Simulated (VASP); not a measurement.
# AlRh (Pm-3m) in VASP: notebook

One crystal, AlRh, is run at these levels: PBEsol; tasks: single point.

All numbers are computed with VASP 6.6.1; they aren't measurements. Logs are shortened: lines on timing, memory, paths and dates and some standing lists are left out, and cuts for length are marked.

## (1) Starting point

The structure is cubic, space group Pm-3m (No. 221). The conventional cell has a = 2.977 Å, b = 2.977 Å, c = 2.977 Å, α = 90.00°, β = 90.00°, γ = 90.00°. Al (site symmetry m-3m) is surrounded by 8 Rh at 2.58 Å. Rh (site symmetry m-3m) has 8 Al at 2.58 Å as nearest neighbours.

The cell comes from a database or a generator and needn't be the stable form of this composition.

## (2) Single point, PBEsol

INCAR reads:

```
SYSTEM = AlRh
ALGO = Normal
EDIFF = 1E-7
ENCUT = 520
GGA = PS
ISIF = 2
ISMEAR = 1
LASPH = .True.
LCHARG = .False.
LREAL = .False.
LWAVE = .False.
NBANDS = 16
NELM = 80
PREC = Accurate
SIGMA = 0.01
```

KPOINTS reads:

```
k-points
0
Gamma
  5 5 5
  0 0 0
```

POSCAR reads:

```
AlRh
1.0
    2.9773200000      0.0000000000      0.0000000000
    0.0000000000      2.9773200000      0.0000000000
    0.0000000000      0.0000000000      2.9773200000
Al Rh
1 1
Direct
    0.0000000000      0.0000000000      0.0000000000
    0.5000000000      0.5000000000      0.5000000000
```

Potentials or basis: VASP PAW PBE potentials, release 64 (Al, Rh_pv).

Command:

```
$ cat potpaw_PBE.64/Al/POTCAR potpaw_PBE.64/Rh_pv/POTCAR > POTCAR
$ mpirun -np 1 vasp_std > vasp.out
```

OUTCAR:

```text
SYSTEM = AlRh
   EDIFF = 1E-7
   ENCUT = 520
   GGA = PS
   ISIF = 2
   ISMEAR = 1
   LASPH = .True.
   LREAL = .False.
   NELM = 80
   PREC = Accurate

 ion  position               nearest neighbor table
   1  0.000  0.000  0.000-   2 2.58   2 2.58   2 2.58   2 2.58   2 2.58   2 2.58   2 2.58   2 2.58

   2  0.500  0.500  0.500-   1 2.58   1 2.58   1 2.58   1 2.58   1 2.58   1 2.58   1 2.58   1 2.58

  LATTYP: Found a simple cubic cell.
 ALAT       =     2.9773200000

  Lattice vectors:

 A1 = (   2.9773200000,   0.0000000000,   0.0000000000)
 A2 = (   0.0000000000,   2.9773200000,   0.0000000000)
 A3 = (   0.0000000000,   0.0000000000,   2.9773200000)

Analysis of symmetry for initial positions (statically):
=====================================================================
 Subroutine PRICEL returns:
 Original cell was already a primitive cell.

 Routine SETGRP: Setting up the symmetry group for a
 simple cubic supercell.

 Subroutine GETGRP returns: Found 48 space group operations
 (whereof 48 operations were pure point group operations)
 out of a pool of 48 trial point group operations.

The static configuration has the point symmetry O_h .

Analysis of symmetry for dynamics (positions and initial velocities):
=====================================================================
 Subroutine PRICEL returns:
 Original cell was already a primitive cell.

 Routine SETGRP: Setting up the symmetry group for a
 simple cubic supercell.

 Subroutine GETGRP returns: Found 48 space group operations
 (whereof 48 operations were pure point group operations)
 out of a pool of 48 trial point group operations.

The dynamic configuration has the point symmetry O_h .

 Subroutine INISYM returns: Found 48 space group operations
 (whereof 48 operations are pure point group operations),
 and found     1 'primitive' translations

----------------------------------------------------------------------------------------

                                     Primitive cell

  volume of cell :      26.3923

  direct lattice vectors                    reciprocal lattice vectors
     2.977320000  0.000000000  0.000000000     0.335872530  0.000000000  0.000000000
     0.000000000  2.977320000  0.000000000     0.000000000  0.335872530  0.000000000
     0.000000000  0.000000000  2.977320000     0.000000000  0.000000000  0.335872530

  length of vectors
     2.977320000  2.977320000  2.977320000     0.335872530  0.335872530  0.335872530
[... 66 lines left out ...]
   EDIFF  = 0.1E-06   stopping-criterion for ELM
   LREAL  =      F    real-space projection
   EDIFFG = 0.1E-05   stopping-criterion for IOM
   NSW    =      0    number of steps for IOM
   IBRION =     -1    ionic relax: 0-MD 1-quasi-New 2-CG
   NFREE  =      0    steps in history (QN), initial steepest desc. (CG)
   ISIF   =      2    stress and relaxation
   ISYM   =      2    0-nonsym 1-usesym 2-fastsym
   POTIM  = 0.5000    time-step for ionic-motion
   TEBEG  =    0.0;   TEEND  =   0.0 temperature during run
   PSTRESS=    0.0 pullay stress
   NELECT =      18.0000    total number of electrons
   NUPDOWN=      -1.0000    fix difference up-down
   EMIN   =  10.00;   EMAX   =-10.00  energy-range for DOS
   EFERMI =   0.00;   METHOD = LEGACY
   ISMEAR =     1;   SIGMA  =   0.01  broadening in eV -4-tet -1-fermi 0-gaus
   EFERMI_NEDOS =   21; number of points for ismear=-14 and -15
   IALGO  =     38    algorithm
   IMIX   =      4    mixing-type and parameters
     AMIX     =   0.40;   BMIX     =  1.00
     AMIX_MAG =   1.60;   BMIX_MAG =  1.00
  volume/ion in A,a.u.               =      13.20        89.05
  Fermi-wavevector in a.u.,A,eV,Ry     =   1.441032  2.723155 28.253476  2.076572
  Thomas-Fermi vector in A             =   2.559709
   LORBIT       =      0    0 simple, 1 ext, 2 COOP (PROOUT), +10 PAW based schemes
   GGA     = PS    functional components
   LHFCALC =     F    Hartree Fock is set to
   AEXX    =    0.0000 exact exchange contribution
   IVDW    =     0    specifies the selected vdW correction
   LEPSILON=     F    determine dielectric tensor
   LRPA    =     F    only Hartree local field effects (RPA)
 non-spin polarized calculation
 Methfessel and Paxton  Order N= 1 SIGMA  =   0.01
  energy-cutoff  :      520.00
  volume of cell :       26.39
 maximum number of plane-waves:       739
 NGX is ok and might be reduce to    24
   NGX = 11   NGY = 11   NGZ = 11

 number of electron      17.9999996 magnetization

 Free energy of the ion-electron system (eV)
  ---------------------------------------------------
  ext. energy  EPLUGINS =         0.00000000
  ---------------------------------------------------
  free energy    TOTEN  =       -14.42773560 eV

  energy without entropy =      -14.42749666  energy(sigma->0) =      -14.42765595

 E-fermi :  11.6543     XC(G=0): -12.7637

 val. band max:       11.6523150989   @ k =   0.4000   0.4000   0.0000
 cond. band min:      11.7277700830   @ k =   0.4000   0.4000   0.4000
 fundamental gap:      0.0754549841
 Fermi energy:        11.6543291137

 k-point     1 :       0.0000    0.0000    0.0000
  band No.  band energies     occupation
      1     -35.0831      2.00000
      2     -35.0831      2.00000
      3     -35.0831      2.00000
      4       0.6876      2.00000
      5       6.5910      2.00000
      6       6.5910      2.00000
[... 167 lines left out ...]
      3     -35.1887      2.00000
      4       5.3633      2.00000
      5       6.0000      2.00000
      6       6.0000      2.00000
[... 8 lines left out ...]
     15      19.4393      0.00000
     16      24.1609      0.00000

------------------------ aborting loop because EDIFF is reached ----------------------------------------

  FORCE on cell =-STRESS in cart. coord.  units (eV):
  Direction    XX          YY          ZZ          XY          YZ          ZX
  --------------------------------------------------------------------------------------
  -------------------------------------------------------------------------------------
  Total       -0.1674439     -0.1674439     -0.1674439      0.0000000      0.0000000     -0.0000000
  in kB      -10.1649045    -10.1649045    -10.1649045      0.0000000      0.0000000     -0.0000000
  external PRESSURE =     -10.1649045 kB  Pullay stress =       0.0000000 kB

 VOLUME and BASIS-vectors are now :
 -----------------------------------------------------------------------------
  energy-cutoff  :      520.00
  volume of cell :       26.39
      direct lattice vectors                 reciprocal lattice vectors
     2.977320000  0.000000000  0.000000000     0.335872530  0.000000000  0.000000000
     0.000000000  2.977320000  0.000000000     0.000000000  0.335872530  0.000000000
     0.000000000  0.000000000  2.977320000     0.000000000  0.000000000  0.335872530

 POSITION                                       TOTAL-FORCE (eV/Angst)
 -----------------------------------------------------------------------------------
      0.00000      0.00000      0.00000         0.000000      0.000000      0.000000
      1.48866      1.48866      1.48866         0.000000      0.000000      0.000000
 -----------------------------------------------------------------------------------
    total drift:                                0.000000     -0.000000     -0.000000

  FREE ENERGIE OF THE ION-ELECTRON SYSTEM (eV)
  ---------------------------------------------------
  free  energy   TOTEN  =       -14.4277356048 eV

  energy  without entropy=      -14.4274966550  energy(sigma->0) =      -14.42765595
```

It took 6.1 s on 1 thread of Intel Xeon Platinum 8259CL at 2.50GHz (Skylake/Cascade Lake), shared host; peak memory 0.13 GiB.

Results:

```
Free energy            : -14.4277 eV
Pressure               : -1.0 GPa
Band gap on the k mesh : none (metal or under the smearing width)
```

Levels at points of the mesh, in eV from the Fermi level:
```csv
k point,band 5,band 6,band 7,band 8,band 9,band 10,band 11,band 12,band 13,band 14
"(0.00, 0.00, 0.00)",-5.06,-5.06,-1.77,-1.77,-1.77,4.94,4.94,4.94,9.49,9.49
```

Caveat: the k mesh is coarse (spacing up to 0.42 Å⁻¹), so the values aren't converged; the PAW data sets were made with another functional, which shifts forces and pressure a little.

## (3) Single point, PBEsol

INCAR reads:

```
PREC = Accurate ; ENCUT = 520
EDIFF = 1E-6 ; ISMEAR = 1
SIGMA = 0.01 ; LREAL = F
LASPH = T ; NELM = 100
ALGO = Normal ; ISIF = 2
LWAVE = F ; LCHARG = F
GGA = PS ; NBANDS = 16
```

KPOINTS reads:

```
regular mesh
0
Gamma
  5 5 5
```

POSCAR is that of step 2.

Potentials or basis: VASP PAW PBE potentials, release 64 (Al, Rh_pv).

Command:

```
$ cat potpaw_PBE.64/Al/POTCAR potpaw_PBE.64/Rh_pv/POTCAR > POTCAR
$ mpirun -np 1 vasp_std > vasp.out
```

Wall time 6.3 s (1 thread of Intel Xeon Platinum 8259CL at 2.50GHz (Skylake/Cascade Lake), shared host); peak memory 0.13 GiB.

The run converged. Its results:

```
Free energy            : -14.4277 eV
Pressure               : -1.0 GPa
Band gap on the k mesh : none (metal or under the smearing width)
```

Levels at points of the mesh, in eV from the Fermi level:
```csv
k point,band 6,band 7,band 8,band 9,band 10,band 11,band 12,band 13
"(0.00, 0.00, 0.00)",-5.06,-1.77,-1.77,-1.77,4.94,4.94,4.94,9.49
```

Caveat: the k mesh is coarse (spacing up to 0.42 Å⁻¹), so the values aren't converged; the PAW data sets were made with another functional, which shifts forces and pressure a little.
